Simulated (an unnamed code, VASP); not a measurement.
# Nb2AsC: VASP beside the unnamed code, part 2 of 2

Wanted: the spread between two codes on one cell, functional and k mesh. The cell is taken from a series of runs on this material, whose earlier steps may have relaxed, scaled, displaced or heated it; both programs get it as it stands.

VASP 6.6.1 and the unnamed code.

So far: Starting point; VASP: relaxation of cell and atoms, PBE.

**3. The unnamed code: relaxation of cell and atoms, PBE**

Level of this step: the unnamed code beside VASP: Kohn-Sham DFT, plane waves, PBE (unnamed code).

The unnamed code runs on its default PAW (the set named soft_2) files.

The same cell, functional, mesh and smearing now go to the unnamed code, which takes its cutoff from its data sets.

The input, input.yaml:

```yaml
crystal:
  lattice:
    - [3.3572416771, 0.0, 0.0]
    - [-1.6786208385, 2.907456579, 0.0]
    - [0.0, 0.0, 11.93195637]
  atoms:
    - { symbol: Nb, position: [0.33333333, 0.66666667, 0.40533384] }
    - { symbol: Nb, position: [0.66666667, 0.33333333, 0.90533384] }
    - { symbol: Nb, position: [0.66666667, 0.33333333, 0.59466616] }
    - { symbol: Nb, position: [0.33333333, 0.66666667, 0.09466616] }
    - { symbol: As, position: [0.66666667, 0.33333333, 0.25] }
    - { symbol: As, position: [0.33333333, 0.66666667, 0.75] }
    - { symbol: C, position: [0.0, 0.0, 0.5] }
    - { symbol: C, position: [0.0, 0.0, 0.0] }
kpoints:
  mp_grid: { grid: [18, 18, 6] }
hamiltonian:
  xc: pbe
scf:
  occupations: { method: methfessel_paxton, width: 0.25 }
output:
  forces: true
  stress: true
  eigenvalues: true
relax:
  adjacent_minimum: "off"
  f_tol: 0.005
  max_steps: 60
  cell: { stress_tol: 0.03 }
```

Run with:

```
> dft run input.yaml --threads 8 --pin off --max-ram 16384MiB --backend cpu --events-out ev --progress --plain --runs-dir out
```

Numbers of over 12 decimals in the logs are rounded to 6 here.

Output:

```text
Engine: dft, x86_64-unknown-linux-gnu
Pseudopotentials: kind: paw
Pseudopotential: Nb, paw, valence charge 13, recommended cutoff 420 eV (normal), Nb.paw
Pseudopotential: As, paw, valence charge 15, recommended cutoff 420 eV (normal), As.paw
Pseudopotential: C, paw, valence charge 4, recommended cutoff 420 eV (normal), C.paw
Functional definition: PBE
  parameter kappa = 0.804
  parameter beta = 0.066725
  exchange = pbe_x(kappa = kappa, mu = beta*pi^2/3)
  correlation = pbe_c(beta = beta)
Crystal: 8 atoms, lattice volume = 116.468 Å³
Basis set: ecut = 420 eV, 2283 PW (Γ), exchange–correlation on 48×48×160 points (8 copies of the dense FFT grid, shifted against one another)
Bands: 54, of which v1, the nominal top of the filled ones, is band 45 counted from 1 (44 counted from 0)
Symmetry: 24 space group operations
Space group: P63/mmc (ITA 194), of the structure as read, at distance tolerance 4.9e-5 Å
k-points: 148 of 1944
Non-local potential: Nb, projectors of the file, l = 0: 3, l = 1: 2, l = 2: 2, l = 3: 1
Non-local potential: As, projectors of the file, l = 0: 2, l = 1: 2, l = 2: 3, l = 3: 1
Non-local potential: C, projectors of the file, l = 0: 2, l = 1: 2, l = 2: 1
PAW form: soft (Blöchl's): semilocal exchange-correlation on the pseudo side does not see the compensation charge
PAW one-centre angular grid: Nb, 590 points (default); XC on 64 Gauss nodes
PAW one-centre angular grid: As, 590 points (default); XC on 64 Gauss nodes
PAW one-centre angular grid: C, 110 points (default); XC on 64 Gauss nodes
Initial density: superposition of atomic densities (neutral atoms: chi_scale 0, normalization atom), corrected by the library's trained network
Initial wavefunctions: pseudopotential atomic-orbital guess
Functional: x = pbe(κ = 0.804, μ = 0.219515), c = pbe(β = 0.066725)
SCF iter   1: F=—  HF=-28428.606745 eV  |F-HF|=—  |Δ(HF+E_count)|=         —  Δρ=3.78e-3  dr2=1.78e-2  ethr=1.77e-3  ⟨swp⟩=5.1  Hψ=28693  notcnv=0
preconditioner: auto → Kerker (q_TF=auto, 2.614 Å⁻¹)  [metal: Δε(μ)=0.001 eV  Ē_g=6.908 eV  σ=0.250 eV  W_gap=0.00  n_scr=38 (ndim 8)  ℏωp=21.2 eV  f_vac=0.000  D(μ)=2.91/eV (n_scr^D=8)]
SCF iter   2: F=—  HF=-28428.606175 eV  |F-HF|=—  |Δ(HF+E_count)|=   5.70e-4  S|Δr|=    0.00e0  Δρ=2.25e-3  dr2=7.38e-3  ethr=1.98e-5  ⟨swp⟩=1.0  Hψ=9327  notcnv=0
SCF iter   3: F=—  HF=-28428.606225 eV  |F-HF|=—  |Δ(HF+E_count)|=   5.00e-5  S|Δr|=    0.00e0  Δρ=3.12e-4  dr2=3.10e-4  ethr=8.20e-6  ⟨swp⟩=2.1  Hψ=9997  notcnv=0
SCF iter   4: F=—  HF=-28428.606125 eV  |F-HF|=—  |Δ(HF+E_count)|=   1.00e-4  S|Δr|=    0.00e0  Δρ=1.92e-4  dr2=6.16e-5  ethr=3.44e-7  ⟨swp⟩=2.0  Hψ=13870  notcnv=0
SCF iter   5: F=—  HF=-28428.606073 eV  |F-HF|=—  |Δ(HF+E_count)|=   5.18e-5  S|Δr|=    0.00e0  Δρ=5.34e-5  dr2=6.03e-6  ethr=6.84e-8  ⟨swp⟩=2.1  Hψ=10537  notcnv=0
SCF iter   6: F=—  HF=-28428.606072 eV  |F-HF|=—  |Δ(HF+E_count)|=   7.10e-7  S|Δr|=    0.00e0  Δρ=1.69e-5  dr2=5.01e-7  ethr=6.70e-9  ⟨swp⟩=2.0  Hψ=9928  notcnv=0
SCF iter   7: F=-28428.606072 eV  HF=-28428.606072 eV  |F-HF|=4.35e-9  |Δ(HF+E_count)|=   2.52e-8  S|Δr|=    0.00e0  Δρ=4.08e-6  dr2=2.43e-8  ethr=1.11e-10  ⟨swp⟩=7.7  Hψ=28402  notcnv=0
SCF 1 converged in 7 iterations: F = -28428.606072 eV  dr2 = 2.43e-8
  greatest PAW one-centre occupation: 0.999 electrons in one spin orbital (limit 2), on the As atom at site 5 (counted from 0), in its partial waves of l = 2
relax step   1: F+E_penalty+E_count = -28428.60607242 eV  Δ(F+E_penalty+E_count) = +0.000e0 eV  max|allowed force component| = 2.329e-1 eV/Å  Δτ_max = 0.0000 Å  P = -1.818 GPa  Ω = 116.468 Å³  (7 SCF iters, dr2 threshold 1.00e-7 eV, accepted)
[...]
relax step   5: F+E_penalty+E_count = -28428.62205870 eV  Δ(F+E_penalty+E_count) = +5.612e-6 eV  max|allowed force component| = 1.311e-4 eV/Å  Δτ_max = 0.0005 Å  P = -0.001 GPa  Ω = 115.525 Å³  energy of the carried Pulay correction = +6.166e-4 eV  (5 SCF iters, dr2 threshold 1.35e-8 eV, accepted)
[...]
relax step   6: F+E_penalty+E_count = -28428.62154423 eV  Δ(F+E_penalty+E_count) = +5.145e-4 eV  max|allowed force component| = 1.314e-4 eV/Å  Δτ_max = 0.0000 Å  P = -0.005 GPa  Ω = 115.525 Å³  stress off target by 1.13e-2 GPa  SCF on the basis re-selected at this cell (its energy is not comparable with the rows above)  (5 SCF iters)
basis re-selected at this cell: Δ(F+E_penalty+E_count) = +5.145e-4 eV, ΔP = -0.004 GPa vs the last step (what re-selecting the basis moved, of the pressure what is left beyond the Pulay correction that the steps carried, after the strain that the cell walked since its last selection, with what the two solves' SCF thresholds leave and, on support functions, any second-order correction that the steps lacked; it is no measure of the basis error at this ecutwfc). The dense FFT grid was sized anew with the basis: this SCF ran on 24×24×81 points, the steps before it on 24×24×80, so part of this shift can come from that change (see relax.cell in the input reference). [rest of the remark cut]
SCF converged after 5 iterations
Stability not checked: this state was not tested for a lower state beside it, because cold or Methfessel-Paxton smearing, or corrected tetrahedra, fill the levels in a way that the test cannot read (fill_not_monotonic; see scf.lower_state_search)
Free energy (F): -28428.621544 eV
Harris-Foulkes:  -28428.621544 eV  (|F-HF|=1.46e-11)
Internal energy: -28428.621007 eV  (E = F + TS)
E sigma→0 (E₀):  -28428.621410 eV
Entropy (-TS):   -0.000537 eV (-0.067 meV/atom)
Fermi energy:    17.339989 eV
--- Per-component energies (eV) ---
  E_band       = -558.469756
  E_kinetic    = 1965.219380
  E_local      = -5732.000620  (includes V_loc(G=0)·N_el)
  E_nonlocal   = -813.008850
  E_hartree    = 2567.385167
  E_xc         = -961.681130
  E_vxc        = -1136.507790  (∫ρ·V_xc dr)
  E_paw        = -16160.765845  (= ΣΔE_a)
  E_vpaw       = 23.057625  (= ΣTr[D̂ρ^β])
  E_aug_tail   = 0.000062  (compensation charges beyond the density's cutoff)
  E_ewald      = -9293.769170
  E_smearing   = -0.000537  (= −TS)
  E_closure    = 0.000000  (closes the sum)
  Σ components = -28428.621544   (vs F -28428.621544, Δ=0.00e0)
--- Forces (eV/Å), atoms counted from 1 ---
  atom   1  Nb     0.00000000    -0.00000000     0.00013142
  atom   2  Nb    -0.00000000     0.00000000     0.00013142
  atom   3  Nb    -0.00000000     0.00000000    -0.00013142
  atom   4  Nb     0.00000000    -0.00000000    -0.00013142
  atom   5  As     0.00000000     0.00000000     0.00000000
  atom   6  As     0.00000000    -0.00000000    -0.00000000
  atom   7  C      0.00000000     0.00000000    -0.00000000
  atom   8  C     -0.00000000     0.00000000     0.00000000
  max |Σ_I F_I| component: 1.62e-17 eV/Å
--- Stress (GPa, compression-positive) ---
       -0.011316       0.000000       0.000000
        0.000000      -0.011316       0.000000
        0.000000       0.000000       0.008601
  P = ⅓ Tr σ = -0.0047 GPa (-0.047 kbar)
--- Band table (eV; the first three rows and the last of 148) ---
  k-point 0: bands = [... 41 lower, 16.1942, 16.2617, 16.2617, 16.3847, 17.4980, 17.6504, 17.6504, 18.4101, ... 5 higher]
  k-point 1: bands = [... 41 lower, 16.1773, 16.3046, 16.3046, 16.5226, 17.4095, 17.4095, 17.4399, 18.6135, ... 5 higher]
  k-point 2: bands = [... 41 lower, 16.1310, 16.4437, 16.4437, 16.7899, 17.0268, 17.0268, 17.2824, 18.7903, ... 5 higher]
  k-point 147: bands = [... 41 lower, 13.7365, 16.3248, 16.3248, 16.8901, 16.8901, 17.9780, 17.9780, 19.2418, ... 5 higher]
--- Relaxed structure (5 steps of the walk, 5 accepted, 1 SCFs on fresh bases) ---
  F+E_penalty+E_count = -28428.62154423 eV   max|allowed force component| = 1.314e-4 eV/Å   (the final SCF, on the basis selected at the relaxed cell)
  cell:  # Å, volume = 115.5254 Å³
    - [3.333027, -2.865931701916339e-11, 0.0]
    - [-1.666514, 2.886486, 0.0]
    - [0.0, 0.0, 12.007955]
  atoms:
    - { symbol: Nb, position: [0.333333, 0.666667, 0.405955] }
    - { symbol: Nb, position: [0.666667, 0.333333, 0.905955] }
    - { symbol: Nb, position: [0.666667, 0.333333, 0.594045] }
    - { symbol: Nb, position: [0.333333, 0.666667, 0.094045] }
    - { symbol: As, position: [0.666667, 0.333333, 0.250000] }
    - { symbol: As, position: [0.333333, 0.666667, 0.750000] }
    - { symbol: C, position: [0, 0, 0.500000] }
    - { symbol: C, position: [0, 0, 0] }
```

Elapsed: 43 s, on 8 threads of Intel Xeon at 2.70GHz, shared host; peak memory 1.1 GiB.

**4. Differences**

Known differences besides the potentials themselves: the data sets hold 90 valence electrons in the unnamed code (on its default PAW (the set named soft_2) files) and 70 in VASP; the cutoff is 420 eV in the unnamed code and 600 eV in VASP; the unnamed code adds a Pulay correction to the stress that steers its cell, VASP none. Total energies have different zeros and are not compared.

Compared:

| quantity | unnamed code | VASP | difference |
| --- | --- | --- | --- |
| volume (Å³) | 115.53 | 115.44 | +0.08 % |
| edge a after relaxation, in the typed setting (Å) | 3.333 | 3.332 | +0.04 % |
| edge c after relaxation, in the typed setting (Å) | 12.008 | 12.008 | +0.00 % |

**5. Outcome**

```json
{
 "difference in volume (relaxation of cell and atoms, PBE)": "0.077 %"
}
```

What this shows: The difference in volume is 0.077 % (relaxation of cell and atoms, PBE), within the 1.2 % picked in this series as the mark of a large difference, as far as the stopping tolerances let one tell. The data sets hold unlike numbers of valence electrons (90 in the unnamed code and 70 in VASP), so part of the differences may come from the potentials. How closely two codes agree says nothing of how well the functional describes the real material.

[Lines on the potential files, build, host, timing and source positions are cut from VASP's logs without a mark.]

[Logs are printed without paths, hosts, clocks, repeated set-up lines and the standing remarks that a program may print on its own settings, such as how far it seeks lower states.]

[Hosts, paths, dates, database ids (printed as entryN), source tags and the programs' standing remarks are cut or masked in the printed files.]

[VASP runs that did not converge can be left out without a line of their own.]
